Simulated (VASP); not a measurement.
Input of a VASP 6.6.1 run:

Contents of POSCAR:

```
Mg6ZrCu
1.0
    4.9030000000      0.0000000000      0.0000000000
    0.0000000000      3.0433640000      5.5955245000
    0.0000000000     -3.0433640000      5.5955245000
Mg Zr Cu
6 1 1
Direct
    0.0000000000      0.3293510000      0.8206570000
    0.0000000000      0.8206570000      0.3293510000
    0.0000000000      0.3332170000      0.3332170000
    0.5000000000      0.1651130000      0.6763190000
    0.5000000000      0.6763190000      0.1651130000
    0.5000000000      0.1762510000      0.1762510000
    0.0000000000      0.8136510000      0.8136510000
    0.5000000000      0.6854410000      0.6854410000
```

Contents of INCAR.step1:

```
  PREC = Accurate
  ENCUT = 520
  ISMEAR = 0
  SIGMA = 0.1
  LREAL = F
  LASPH = T
  NELM = 100
  NBANDS = 28
  GGA = PE
  ALGO = Normal
  EDIFF = 1E-4
  LWAVE = T
  LCHARG = F
```

The input INCAR.step2:

```
  PREC = Accurate
  ENCUT = 520
  EDIFF = 1E-7
  ISMEAR = 0
  SIGMA = 0.1
  LREAL = F
  LASPH = T
  NELM = 100
  ALGO = Normal
  ISIF = 2
  LWAVE = F
  LCHARG = F
  METAGGA = R2SCAN
  LMIXTAU = T
  NBANDS = 28
  ISTART = 1
```

KPOINTS

```
Automatic mesh
0
Gamma
  4 4 4
```

Potentials or basis: VASP PAW PBE potentials, release 64 (Mg, Zr_sv, Cu).

The run is started by

```bash
$ cat potpaw_PBE.64/Mg/POTCAR potpaw_PBE.64/Zr_sv/POTCAR potpaw_PBE.64/Cu/POTCAR > POTCAR
$ cp INCAR.step1 INCAR
$ mpirun -np 1 vasp_std > vasp.out
$ cp INCAR.step2 INCAR
$ mpirun -np 1 vasp_std > vasp.out
```

**Question.** Estimate the band gap on the k mesh.

**Answer.** None (metal or under the smearing width).

**Question.** Estimate the pressure.

**Answer.** -0.7 GPa.

Forces on the atoms (eV/Å):
```
Mg   0.000  0.013 -0.044
Mg   0.000 -0.013 -0.044
Mg   0.000  0.000  0.068
Mg   0.000  0.040  0.090
Mg   0.000 -0.040  0.090
Mg   0.000  0.000  0.039
Zr   0.000  0.000 -0.109
Cu   0.000  0.000 -0.092
```

Caveat: the PAW data sets were made with another functional, which shifts forces and pressure a little.

The r2SCAN single point behind this (8 atoms in its input) needed 5.8 min on one MPI rank of Intel Xeon Platinum 8488C (Sapphire Rapids). The host was shared with other jobs.
